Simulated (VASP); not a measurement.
A run of VASP 6.6.1 is set up as follows.

The input INCAR:

```
SYSTEM = YSe
PREC = Accurate
ENCUT = 520
EDIFF = 1E-6
ISMEAR = 0
SIGMA = 0.15
LREAL = .False.
LASPH = .True.
NELM = 60
ALGO = Normal
ISIF = 2
LWAVE = .False.
LCHARG = .False.
GGA = PS
NBANDS = 16
```

The input KPOINTS:

```
regular mesh
0
Gamma
  16 16 16
  0 0 0
```

File POSCAR:

```
YSe
1.0
    0.1494497955      2.9516334613      2.9516334613
    2.9516334613      0.1494497955      2.9516334613
    2.9516334613      2.9516334613      0.1494497955
Y Se
1 1
Direct
    0.0000000000      0.0000000000      0.0000000000
    0.5000000000      0.5000000000      0.5000000000
```

Potentials or basis: VASP PAW PBE potentials, release 64 (Y_sv, Se).

Command:

```console
$ cat potpaw_PBE.64/Y_sv/POTCAR potpaw_PBE.64/Se/POTCAR > POTCAR
$ mpirun -np 1 vasp_std > vasp.out
```

(1) What does it give for the pressure?

(2) Estimate the band gap on the k mesh.

Answers

(1) -2.4 GPa.

(2) zero (an odd number of electrons rules out a gap without spin polarisation).

Caveat: the PAW data sets were made with another functional, which shifts forces and pressure a little.

Time and hardware: the PBEsol single point behind this (2 atoms in its input) took 3.5 min (wall time) on one MPI rank of Intel Xeon Platinum 8259CL (Skylake/Cascade Lake). The host was shared with other jobs.
